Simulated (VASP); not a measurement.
# LaCr2Si2C (P4/mmm) in VASP: single point with PBEsol

Aim: the single point of LaCr2Si2C with PBEsol.

All numbers are computed with VASP 6.6.1; they aren't measurements. Logs are shortened: lines on timing, memory, paths and dates and some standing lists are left out, and cuts for length are marked.

**1. The cell of the first run**

The structure is tetragonal, space group P4/mmm (No. 123). The conventional cell has a = 3.968 Å, b = 3.968 Å, c = 5.380 Å, α = 90.00°, β = 90.00°, γ = 90.00°. C (site symmetry 4/mmm) has 4 Cr at 1.98 Å and 2 La at 2.69 Å within 2.7 Å. Within 2.6 Å of Cr (site symmetry mmm) lie 2 C at 1.98 Å and 4 Si at 2.43 Å. La (site symmetry 4/mmm) has 2 C at 2.69 Å and 8 Si at 3.09 Å and 8 Cr at 3.34 Å within 3.5 Å. Si (site symmetry 4mm) has 4 Cr at 2.43 Å and 2 Si at 2.56 to 2.82 Å and 4 La at 3.09 Å and 4 C at 3.14 Å within 3.2 Å.

**2. Single point, PBEsol**

INCAR reads:

```
ALGO     = Normal         # electronic algorithm
EDIFF    = 1E-6           # SCF threshold, eV
ENCUT    = 520            # plane-wave cutoff, eV
GGA      = PS             # functional
ISIF     = 2              # what is computed and relaxed
ISMEAR   = 0              # smearing method
LASPH    = T              # aspherical terms in the spheres
LCHARG   = F              # write CHGCAR
LREAL    = Auto         
LWAVE    = F              # write WAVECAR
NBANDS   = 112            # bands
NELM     = 100            # most SCF steps
PREC     = Accurate       # precision mode
SIGMA    = 0.05           # smearing width, eV
```

KPOINTS reads:

```
Automatic mesh
0
Gamma
  4 4 4
  0.5 0.5 0.5
```

POSCAR reads:

```
LaCr2Si2C
1.0
    3.9682462649      3.9682462649      5.3802072039
    3.9682462649     -3.9682462649     -5.3802072039
   -3.9682462649      3.9682462649     -5.3802072039
C Cr La Si
4 8 4 8
Direct
    0.5000000000      0.7500000000      0.2500000000
    0.5000000000      0.2500000000      0.7500000000
    0.0000000000      0.2500000000      0.2500000000
    0.0000000000      0.7500000000      0.7500000000
    0.7500000000      0.7500000000      0.5000000000
    0.7500000000      0.2500000000      1.0000000000
    0.2500000000      0.2500000000      0.5000000000
    0.2500000000      0.7500000000      1.0000000000
    0.7500000000      0.5000000000      0.7500000000
    0.7500000000      1.0000000000      0.2500000000
    0.2500000000      1.0000000000      0.7500000000
    0.2500000000      0.5000000000      0.2500000000
    0.5000000000      0.0000000000      0.5000000000
    0.5000000000      0.5000000000      1.0000000000
    0.0000000000      0.5000000000      0.5000000000
    0.0000000000      0.0000000000      1.0000000000
    0.5000000000      0.3691661192      0.3691661192
    0.5000000000      0.8691661192      0.8691661192
    0.0000000000      0.8691661192      0.3691661192
    0.0000000000      0.3691661192      0.8691661192
    0.5000000000      0.6308338808      0.6308338808
    0.5000000000      0.1308338808      0.1308338808
    0.0000000000      0.1308338808      0.6308338808
    0.0000000000      0.6308338808      0.1308338808
```

Potentials or basis: VASP PAW PBE potentials, release 64 (C, Cr_pv, La, Si).

Started as:

```bash
$ cat potpaw_PBE.64/C/POTCAR potpaw_PBE.64/Cr_pv/POTCAR potpaw_PBE.64/La/POTCAR potpaw_PBE.64/Si/POTCAR > POTCAR
$ mpirun -np 1 vasp_std > vasp.out
```

OUTCAR:

```text
EDIFF = 1E-6
   ENCUT = 520
   GGA = PS
   ISIF = 2
   ISMEAR = 0
   LASPH = T
   LREAL = Auto
   NELM = 100
   PREC = Accurate

 ion  position               nearest neighbor table
   1  0.500  0.750  0.250-   5 1.98   8 1.98  10 1.98  12 1.98  13 2.69  14 2.69
   2  0.500  0.250  0.750-   6 1.98   7 1.98   9 1.98  11 1.98  13 2.69  14 2.69
   3  0.000  0.250  0.250-   6 1.98   7 1.98  10 1.98  12 1.98  15 2.69  16 2.69
   4  0.000  0.750  0.750-   5 1.98   8 1.98   9 1.98  11 1.98  15 2.69  16 2.69
   5  0.750  0.750  0.500-   1 1.98   4 1.98  17 2.43  19 2.43  21 2.43  23 2.43  10 2.81  11 2.81
                             9 2.81  12 2.81  16 3.34  13 3.34  14 3.34  15 3.34
   6  0.750  0.250  0.000-   2 1.98   3 1.98  18 2.43  20 2.43  22 2.43  24 2.43  10 2.81  12 2.81
                             9 2.81  11 2.81  16 3.34  14 3.34  13 3.34  15 3.34
   7  0.250  0.250  0.500-   2 1.98   3 1.98  17 2.43  19 2.43  21 2.43  23 2.43  11 2.81  12 2.81
                             9 2.81  10 2.81  15 3.34  13 3.34  16 3.34  14 3.34
   8  0.250  0.750  0.000-   1 1.98   4 1.98  18 2.43  20 2.43  22 2.43  24 2.43  11 2.81  12 2.81
                            10 2.81   9 2.81  16 3.34  13 3.34  15 3.34  14 3.34
   9  0.750  0.500  0.750-   2 1.98   4 1.98  17 2.43  20 2.43  21 2.43  24 2.43   6 2.81   8 2.81
                             5 2.81   7 2.81  15 3.34  14 3.34  13 3.34  16 3.34
  10  0.750  0.000  0.250-   1 1.98   3 1.98  18 2.43  19 2.43  22 2.43  23 2.43   6 2.81   7 2.81
                             5 2.81   8 2.81  16 3.34  13 3.34  14 3.34  15 3.34
  11  0.250  0.000  0.750-   2 1.98   4 1.98  18 2.43  19 2.43  22 2.43  23 2.43   7 2.81   8 2.81
[... 13 lines left out ...]
  18  0.500  0.869  0.869-   6 2.43   8 2.43  10 2.43  11 2.43  21 2.56  22 2.82  13 3.09  14 3.09
                            16 3.09  15 3.09
  19  0.000  0.869  0.369-   5 2.43   7 2.43  10 2.43  11 2.43  24 2.56  23 2.82  15 3.09  16 3.09
                            13 3.09  14 3.09
  20  0.000  0.369  0.869-   6 2.43   8 2.43   9 2.43  12 2.43  23 2.56  24 2.82  15 3.09  16 3.09
                            14 3.09  13 3.09
  21  0.500  0.631  0.631-   5 2.43   7 2.43   9 2.43  12 2.43  18 2.56  17 2.82  13 3.09  14 3.09
                            16 3.09  15 3.09
  22  0.500  0.131  0.131-   6 2.43   8 2.43  10 2.43  11 2.43  17 2.56  18 2.82  13 3.09  14 3.09
                            15 3.09  16 3.09
  23  0.000  0.131  0.631-   5 2.43   7 2.43  10 2.43  11 2.43  20 2.56  19 2.82  15 3.09  16 3.09
                            14 3.09  13 3.09
  24  0.000  0.631  0.131-   6 2.43   8 2.43   9 2.43  12 2.43  19 2.56  20 2.82  15 3.09  16 3.09
                            13 3.09  14 3.09

  LATTYP: Found a body centered tetragonal cell.
 ALAT       =     7.9364925298
 C/A-ratio  =     1.3558148474

  Lattice vectors:

 A1 = (  -3.9682462649,   3.9682462649,   5.3802072039)
 A2 = (   3.9682462649,  -3.9682462649,   5.3802072039)
 A3 = (   3.9682462649,   3.9682462649,  -5.3802072039)

Analysis of symmetry for initial positions (statically):
=====================================================================
 Subroutine PRICEL returns following result:

  LATTYP: Found a simple tetragonal cell.
 ALAT       =     3.9682462649
 C/A-ratio  =     1.3558148474

  Lattice vectors:

 A1 = (   0.0000000000,  -3.9682462649,   0.0000000000)
 A2 = (  -3.9682462649,   0.0000000000,   0.0000000000)
 A3 = (   0.0000000000,   0.0000000000,  -5.3802072039)

   4 primitive cells build up your supercell.

 Routine SETGRP: Setting up the symmetry group for a
 body centered tetragonal supercell.

 Subroutine GETGRP returns: Found 16 space group operations
 (whereof 16 operations were pure point group operations)
 out of a pool of 16 trial point group operations.

The static configuration has the point symmetry D_4h.

Analysis of symmetry for dynamics (positions and initial velocities):
=====================================================================
 Subroutine PRICEL returns following result:

  LATTYP: Found a simple tetragonal cell.
 ALAT       =     3.9682462649
 C/A-ratio  =     1.3558148474

  Lattice vectors:

 A1 = (   0.0000000000,  -3.9682462649,   0.0000000000)
 A2 = (  -3.9682462649,   0.0000000000,   0.0000000000)
 A3 = (   0.0000000000,   0.0000000000,  -5.3802072039)

   4 primitive cells build up your supercell.

 Routine SETGRP: Setting up the symmetry group for a
 body centered tetragonal supercell.

 Subroutine GETGRP returns: Found 16 space group operations
 (whereof 16 operations were pure point group operations)
[... 47 lines left out ...]
 Generating k-lattice:

  Cartesian coordinates                     Fractional coordinates (reciprocal lattice)
     0.031500061  0.031500061  0.000000000     0.250000000  0.000000000  0.000000000
     0.031500061  0.000000000 -0.023233306    -0.000000000  0.250000000  0.000000000
     0.000000000  0.031500061 -0.023233306    -0.000000000  0.000000000  0.250000000

  Length of vectors
     0.044547814  0.039141287  0.039141287

  Shift w.r.t. Gamma in fractional coordinates (k-lattice)
     0.500000000  0.500000000  0.500000000

 Subroutine IBZKPT returns following result:
 ===========================================

 Found     11 irreducible k-points:

 Following reciprocal coordinates:
            Coordinates               Weight
  0.125000  0.125000  0.125000      8.000000
  0.375000  0.125000  0.125000      4.000000
 -0.125000  0.125000  0.125000      2.000000
  0.125000  0.375000  0.125000      8.000000
 -0.375000  0.375000  0.125000      8.000000
  0.375000 -0.375000  0.125000      8.000000
 -0.375000 -0.375000  0.125000      8.000000
  0.125000 -0.125000  0.125000      4.000000
  0.375000 -0.125000  0.125000      8.000000
 -0.375000  0.375000  0.375000      2.000000
  0.375000 -0.375000  0.375000      4.000000
   k-points           NKPTS =     11   k-points in BZ     NKDIM =     11   number of bands    NBANDS=    112
   number of dos      NEDOS =    301   number of ions     NIONS =     24
   total plane-waves  NPLWV = 216000
   dimension x,y,z NGX =    60 NGY =   60 NGZ =   60
   dimension x,y,z NGXF=   120 NGYF=  120 NGZF=  120
   ions per type =               4   8   4   8
   NGX,Y,Z   is equivalent  to a cutoff of  12.83, 12.83, 12.83 a.u.
   NGXF,Y,Z  is equivalent  to a cutoff of  25.66, 25.66, 25.66 a.u.
 SYSTEM =  unknown system
   PREC   = accura    normal or accurate (medium, high low for compatibility)
   ISTART =      0    job   : 0-new  1-cont  2-samecut
   ICHARG =      2    charge: 1-file 2-atom 10-const
   ISPIN  =      1    spin polarized calculation?
   LNONCOLLINEAR =      F non collinear calculations
   LSORBIT =      F    spin-orbit coupling
   LASPH  =      T    aspherical Exc in radial PAW
   ENCUT  =  520.0 eV  38.22 Ry    6.18 a.u.  14.46 14.46 14.46*2*pi/ulx,y,z
   NELM   =    100;   NELMIN=  2; NELMDL= -5     # of ELM steps
   EDIFF  = 0.1E-05   stopping-criterion for ELM
   LREAL  =      T    real-space projection
   EDIFFG = 0.1E-04   stopping-criterion for IOM
   NSW    =      0    number of steps for IOM
   IBRION =     -1    ionic relax: 0-MD 1-quasi-New 2-CG
   NFREE  =      0    steps in history (QN), initial steepest desc. (CG)
   ISIF   =      2    stress and relaxation
   ISYM   =      2    0-nonsym 1-usesym 2-fastsym
   POTIM  = 0.5000    time-step for ionic-motion
   TEBEG  =    0.0;   TEEND  =   0.0 temperature during run
   PSTRESS=    0.0 pullay stress
   NELECT =     188.0000    total number of electrons
   NUPDOWN=      -1.0000    fix difference up-down
   EMIN   =  10.00;   EMAX   =-10.00  energy-range for DOS
   EFERMI =   0.00;   METHOD = LEGACY
   ISMEAR =     0;   SIGMA  =   0.05  broadening in eV -4-tet -1-fermi 0-gaus
   EFERMI_NEDOS =   21; number of points for ismear=-14 and -15
   IALGO  =     38    algorithm
   IMIX   =      4    mixing-type and parameters
     AMIX     =   0.40;   BMIX     =  1.00
     AMIX_MAG =   1.60;   BMIX_MAG =  1.00
  volume/ion in A,a.u.               =      14.12        95.29
  Fermi-wavevector in a.u.,A,eV,Ry     =   1.345164  2.541992 24.619298  1.809467
  Thomas-Fermi vector in A             =   2.473099
   LORBIT       =      0    0 simple, 1 ext, 2 COOP (PROOUT), +10 PAW based schemes
   GGA     = PS    functional components
   LHFCALC =     F    Hartree Fock is set to
   AEXX    =    0.0000 exact exchange contribution
   IVDW    =     0    specifies the selected vdW correction
   LEPSILON=     F    determine dielectric tensor
   LRPA    =     F    only Hartree local field effects (RPA)
 non-spin polarized calculation
 Gauss-broadening in eV      SIGMA  =   0.05
  energy-cutoff  :      520.00
  volume of cell :      338.89
 maximum number of plane-waves:      9152
 NGX is ok and might be reduce to    60
   NGX = 29   NGY = 29   NGZ = 29

 number of electron     187.9999952 magnetization

 Free energy of the ion-electron system (eV)
  ---------------------------------------------------
  ext. energy  EPLUGINS =         0.00000000
  ---------------------------------------------------
  free energy    TOTEN  =      -199.81044884 eV

  energy without entropy =     -199.78557893  energy(sigma->0) =     -199.79801389

 E-fermi :  10.2308     XC(G=0): -12.0247

 val. band max:       10.2085029805   @ k =   0.1250  -0.1250   0.1250
 cond. band min:      10.2445806062   @ k =   0.3750  -0.1250   0.1250
 fundamental gap:      0.0360776257
 Fermi energy:        10.2308492867

 k-point     1 :       0.1250    0.1250    0.1250
  band No.  band energies     occupation
      1     -32.8805      2.00000
      2     -32.8189      2.00000
      3     -32.8189      2.00000
      4     -32.8085      2.00000
      5     -32.7712      2.00000
      6     -32.7281      2.00000
[... 1188 lines left out ...]
    105      11.5138      0.00000
    106      11.5647      0.00000
 [bands above 106 left out]

------------------------ aborting loop because EDIFF is reached ----------------------------------------

  FORCE on cell =-STRESS in cart. coord.  units (eV):
  Direction    XX          YY          ZZ          XY          YZ          ZX
  --------------------------------------------------------------------------------------
  -------------------------------------------------------------------------------------
  Total       -0.1009765     -0.1009765      0.3124069      0.0000000      0.0000000     -0.0000000
  in kB       -0.4773916     -0.4773916      1.4769812      0.0000000      0.0000000     -0.0000000
  external PRESSURE =       0.1740660 kB  Pullay stress =       0.0000000 kB

 VOLUME and BASIS-vectors are now :
 -----------------------------------------------------------------------------
  energy-cutoff  :      520.00
  volume of cell :      338.89
      direct lattice vectors                 reciprocal lattice vectors
     3.968246265  3.968246265  5.380207204     0.126000245  0.126000245  0.000000000
     3.968246265 -3.968246265 -5.380207204     0.126000245  0.000000000 -0.092933224
    -3.968246265  3.968246265 -5.380207204     0.000000000  0.126000245 -0.092933224

 POSITION                                       TOTAL-FORCE (eV/Angst)
 -----------------------------------------------------------------------------------
      3.96825     -0.00000     -2.69010        -0.000000      0.000000      0.000000
      0.00000      3.96825     -2.69010        -0.000000      0.000000      0.000000
      0.00000      0.00000     -2.69010         0.000000     -0.000000      0.000000
      0.00000      0.00000     -8.07031         0.000000      0.000000      0.000000
      3.96825      1.98412     -2.69010         0.000000     -0.000000      0.000000
      3.96825      1.98412      2.69010        -0.000000      0.000000      0.000000
[... 16 lines left out ...]
     -1.98412      1.98412     -4.09793         0.000000      0.000000      0.012212
      1.98412     -1.98412     -4.09793         0.000000      0.000000      0.012212
 -----------------------------------------------------------------------------------
    total drift:                                0.000000     -0.000000      0.000000

  FREE ENERGIE OF THE ION-ELECTRON SYSTEM (eV)
  ---------------------------------------------------
  free  energy   TOTEN  =      -199.8104488431 eV

  energy  without entropy=     -199.7855789282  energy(sigma->0) =     -199.79801389
```

Run time: 46 min. Hardware: 1 thread of Intel Xeon 8259CL, shared host; peak memory 0.69 GiB.

What came out:

```yaml
Free_energy: -199.8104 eV
Pressure: 0.0 GPa
Largest_force: 0.012 eV/Å
Band_gap_on_the_k_mesh: zero (bands 94 and 95 overlap by 0.09 eV)
```

Forces on the atoms (eV/Å):
```
C    0.000  0.000  0.000
C    0.000  0.000  0.000
C    0.000  0.000  0.000
C    0.000  0.000  0.000
Cr   0.000  0.000  0.000
Cr   0.000  0.000  0.000
Cr   0.000  0.000  0.000
Cr   0.000  0.000  0.000
Cr   0.000  0.000  0.000
Cr   0.000  0.000  0.000
Cr   0.000  0.000  0.000
Cr   0.000  0.000  0.000
La   0.000  0.000  0.000
La   0.000  0.000  0.000
La   0.000  0.000  0.000
La   0.000  0.000  0.000
Si   0.000  0.000 -0.012
Si   0.000  0.000 -0.012
Si   0.000  0.000 -0.012
Si   0.000  0.000 -0.012
Si   0.000  0.000  0.012
Si   0.000  0.000  0.012
Si   0.000  0.000  0.012
Si   0.000  0.000  0.012
```

Caveat: the PAW data sets were made with another functional, which shifts forces and pressure a little; spin-orbit coupling is left out, which moves the levels of the heavy elements; the run has no spin polarisation. Spin polarisation is off, so any magnetic state and its effect on volume and gap are missing.

The gap in the log of VASP goes by the Fermi energy; the results here count the filled bands.